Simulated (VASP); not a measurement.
# ScIr (Pm-3m) in VASP: single point with r2SCAN

Aim: the single point of ScIr with r2SCAN.

Program: VASP 6.6.1. These are calculated values, not measurements. Logs are shortened: lines on timing, memory, paths and dates and some standing lists are left out, and cuts for length are marked.

## 1. The cell of the first run

The structure is cubic, space group Pm-3m (No. 221). Conventional cell: a = 3.212 Å, b = 3.212 Å, c = 3.212 Å, α = 90.00°, β = 90.00°, γ = 90.00°. Within 3.7 Å of Sc (site symmetry m-3m) lie 8 Ir at 2.78 Å and 6 Sc at 3.21 Å. Within 3.7 Å of Ir (site symmetry m-3m) lie 8 Sc at 2.78 Å and 6 Ir at 3.21 Å.

## 2. Single point, r2SCAN

POSCAR reads:

```
ScIr
1.0
    3.2123548821      0.0000000000      0.0000000000
    0.0000000000      3.2123548821      0.0000000000
    0.0000000000      0.0000000000      3.2123548821
Sc Ir
1 1
Direct
    0.5000000000      0.5000000000      0.5000000000
    0.0000000000      0.0000000000      0.0000000000
```

INCAR.step1 reads:

```
SYSTEM = ScIr
  ALGO = Normal
  EDIFF = 1E-5
  ENCUT = 620
  GGA = PE
  GGA_COMPAT = .FALSE.
  ISMEAR = -1
  LASPH = .TRUE.
  LCHARG = .FALSE.
  LREAL = .FALSE.
  LWAVE = .TRUE.
  NBANDS = 21
  NELM = 120
  PREC = Accurate
  SIGMA = 0.05
```

INCAR.step2 reads:

```
SYSTEM = ScIr
  ALGO = Normal
  EDIFF = 1E-6
  ENCUT = 620
  GGA_COMPAT = .FALSE.
  ISIF = 2
  ISMEAR = -1
  ISTART = 1
  LASPH = .TRUE.
  LCHARG = .TRUE.
  LELF = .TRUE.
  LMIXTAU = .TRUE.
  LREAL = .FALSE.
  LVHAR = .TRUE.
  LWAVE = .FALSE.
  METAGGA = R2SCAN
  NBANDS = 21
  NELM = 120
  PREC = Accurate
  SIGMA = 0.05
```

KPOINTS reads:

```
k-points
0
G
  13 13 13
  0 0 0
```

Potentials or basis: VASP PAW PBE potentials, release 64 (Sc_sv, Ir_sv_GW).

Started as:

```
$ cat potpaw_PBE.64/Sc_sv/POTCAR potpaw_PBE.64/Ir_sv_GW/POTCAR > POTCAR
$ cp INCAR.step1 INCAR
$ mpirun -np 1 vasp_std > vasp.out
$ cp INCAR.step2 INCAR
$ mpirun -np 1 vasp_std > vasp.out
```

OUTCAR:

```text
SYSTEM = ScIr
   EDIFF = 1E-6
   ENCUT = 620
   ISIF = 2
   ISMEAR = -1
   ISTART = 1
   LASPH = .TRUE.
   LREAL = .FALSE.
   METAGGA = R2SCAN
   NELM = 120
   PREC = Accurate

 ion  position               nearest neighbor table
   1  0.500  0.500  0.500-   2 2.78   2 2.78   2 2.78   2 2.78   2 2.78   2 2.78   2 2.78   2 2.78

   2  0.000  0.000  0.000-   1 2.78   1 2.78   1 2.78   1 2.78   1 2.78   1 2.78   1 2.78   1 2.78

  LATTYP: Found a simple cubic cell.
 ALAT       =     3.2123548821

  Lattice vectors:

 A1 = (   3.2123548821,   0.0000000000,   0.0000000000)
 A2 = (   0.0000000000,   3.2123548821,   0.0000000000)
 A3 = (   0.0000000000,   0.0000000000,   3.2123548821)

Analysis of symmetry for initial positions (statically):
=====================================================================
 Subroutine PRICEL returns:
 Original cell was already a primitive cell.

 Routine SETGRP: Setting up the symmetry group for a
 simple cubic supercell.

 Subroutine GETGRP returns: Found 48 space group operations
 (whereof 48 operations were pure point group operations)
 out of a pool of 48 trial point group operations.

The static configuration has the point symmetry O_h .

Analysis of symmetry for dynamics (positions and initial velocities):
=====================================================================
 Subroutine PRICEL returns:
 Original cell was already a primitive cell.

 Routine SETGRP: Setting up the symmetry group for a
 simple cubic supercell.

 Subroutine GETGRP returns: Found 48 space group operations
 (whereof 48 operations were pure point group operations)
 out of a pool of 48 trial point group operations.

The dynamic configuration has the point symmetry O_h .

 Subroutine INISYM returns: Found 48 space group operations
 (whereof 48 operations are pure point group operations),
 and found     1 'primitive' translations

----------------------------------------------------------------------------------------

                                     Primitive cell

  volume of cell :      33.1490

  direct lattice vectors                    reciprocal lattice vectors
     3.212354882  0.000000000  0.000000000     0.311298109  0.000000000  0.000000000
     0.000000000  3.212354882  0.000000000     0.000000000  0.311298109  0.000000000
     0.000000000  0.000000000  3.212354882     0.000000000  0.000000000  0.311298109

  length of vectors
     3.212354882  3.212354882  3.212354882     0.311298109  0.311298109  0.311298109

  position of ions in fractional coordinates (direct lattice)
     0.500000000  0.500000000  0.500000000
     0.000000000  0.000000000  0.000000000
[... 76 lines left out ...]
   NELM   =    120;   NELMIN=  2; NELMDL=  0     # of ELM steps
   EDIFF  = 0.1E-05   stopping-criterion for ELM
   LREAL  =      F    real-space projection
   EDIFFG = 0.1E-04   stopping-criterion for IOM
   NSW    =      0    number of steps for IOM
   IBRION =     -1    ionic relax: 0-MD 1-quasi-New 2-CG
   NFREE  =      0    steps in history (QN), initial steepest desc. (CG)
   ISIF   =      2    stress and relaxation
   ISYM   =      2    0-nonsym 1-usesym 2-fastsym
   POTIM  = 0.5000    time-step for ionic-motion
   TEBEG  =    0.0;   TEEND  =   0.0 temperature during run
   PSTRESS=    0.0 pullay stress
   NELECT =      28.0000    total number of electrons
   NUPDOWN=      -1.0000    fix difference up-down
   EMIN   =  10.00;   EMAX   =-10.00  energy-range for DOS
   EFERMI =   0.00;   METHOD = LEGACY
   ISMEAR =    -1;   SIGMA  =   0.05  broadening in eV -4-tet -1-fermi 0-gaus
   EFERMI_NEDOS =   21; number of points for ismear=-14 and -15
   IALGO  =     38    algorithm
   IMIX   =      4    mixing-type and parameters
     AMIX     =   0.40;   BMIX     =  1.00
     AMIX_MAG =   1.60;   BMIX_MAG =  1.00
  volume/ion in A,a.u.               =      16.57       111.85
  Fermi-wavevector in a.u.,A,eV,Ry     =   1.547524  2.924396 32.583637  2.394830
  Thomas-Fermi vector in A             =   2.652605
   LORBIT       =      0    0 simple, 1 ext, 2 COOP (PROOUT), +10 PAW based schemes
   METAGGA = R2SCAN    functional components
   LHFCALC =     F    Hartree Fock is set to
   AEXX    =    0.0000 exact exchange contribution
   IVDW    =     0    specifies the selected vdW correction
   LEPSILON=     F    determine dielectric tensor
   LRPA    =     F    only Hartree local field effects (RPA)
 non-spin polarized calculation
  energy-cutoff  :      620.00
  volume of cell :       33.15
 maximum number of plane-waves:      1189
 NGX is ok and might be reduce to    28
   NGX = 13   NGY = 13   NGZ = 13

 number of electron      27.9999996 magnetization

 Free energy of the ion-electron system (eV)
  ---------------------------------------------------
  ext. energy  EPLUGINS =         0.00000000
  ---------------------------------------------------
  free energy    TOTEN  =       -66.51827569 eV

  energy without entropy =      -66.51621075  energy(sigma->0) =      -66.51724322

 E-fermi :   8.3196     XC(G=0): -13.5748

 val. band max:        8.2980410426   @ k =   0.4615   0.4615   0.0000
 cond. band min:       8.3773428150   @ k =   0.4615   0.4615   0.4615
 fundamental gap:      0.0793017725
 Fermi energy:         8.3195747238

 k-point     1 :       0.0000    0.0000    0.0000
  band No.  band energies     occupation
      1     -85.8834      2.00000
      2     -43.0445      2.00000
      3     -42.0996      2.00000
      4     -42.0996      2.00000
      5     -42.0996      2.00000
      6     -20.6047      2.00000
[... 565 lines left out ...]
     20      13.6005      0.00000
     21      17.5578      0.00000

 [... further k-points ...]

------------------------ aborting loop because EDIFF is reached ----------------------------------------

  FORCE on cell =-STRESS in cart. coord.  units (eV):
  Direction    XX          YY          ZZ          XY          YZ          ZX
  --------------------------------------------------------------------------------------
  -------------------------------------------------------------------------------------
  Total        0.0989489      0.0989489      0.0989489     -0.0000000      0.0000000      0.0000000
  in kB        4.7824572      4.7824572      4.7824572     -0.0000000      0.0000000      0.0000000
  external PRESSURE =       4.7824572 kB  Pullay stress =       0.0000000 kB

 VOLUME and BASIS-vectors are now :
 -----------------------------------------------------------------------------
  energy-cutoff  :      620.00
  volume of cell :       33.15
      direct lattice vectors                 reciprocal lattice vectors
     3.212354882  0.000000000  0.000000000     0.311298109  0.000000000  0.000000000
     0.000000000  3.212354882  0.000000000     0.000000000  0.311298109  0.000000000
     0.000000000  0.000000000  3.212354882     0.000000000  0.000000000  0.311298109

 POSITION                                       TOTAL-FORCE (eV/Angst)
 -----------------------------------------------------------------------------------
      1.60618      1.60618      1.60618         0.000000      0.000000      0.000000
      0.00000      0.00000      0.00000         0.000000      0.000000      0.000000
 -----------------------------------------------------------------------------------
    total drift:                               -0.000000      0.000000      0.000000

  FREE ENERGIE OF THE ION-ELECTRON SYSTEM (eV)
  ---------------------------------------------------
  free  energy   TOTEN  =       -66.5182756885 eV

  energy  without entropy=      -66.5162107465  energy(sigma->0) =      -66.51724322
```

OUTCAR.step1:

```text
SYSTEM = ScIr
   EDIFF = 1E-5
   ENCUT = 620
   GGA = PE
   ISMEAR = -1
   LASPH = .TRUE.
   LREAL = .FALSE.
[... 797 lines left out ...]
      1.60618      1.60618      1.60618         0.000000      0.000000      0.000000
      0.00000      0.00000      0.00000         0.000000      0.000000      0.000000
 -----------------------------------------------------------------------------------
    total drift:                               -0.000000      0.000000      0.000000

  FREE ENERGIE OF THE ION-ELECTRON SYSTEM (eV)
  ---------------------------------------------------
  free  energy   TOTEN  =       -17.6951310846 eV

  energy  without entropy=      -17.6924155911  energy(sigma->0) =      -17.69377334
```

Run time: 2.9 min. Hardware: 1 thread of Intel Xeon Platinum 8488C (Sapphire Rapids), shared host; peak memory 0.23 GiB.

What came out:

```yaml
Free_energy: -66.5183 eV
Pressure: 0.5 GPa
```

Caveat: the PAW data sets were made with another functional, which shifts forces and pressure a little; spin-orbit coupling is left out, which moves the levels of the heavy elements.
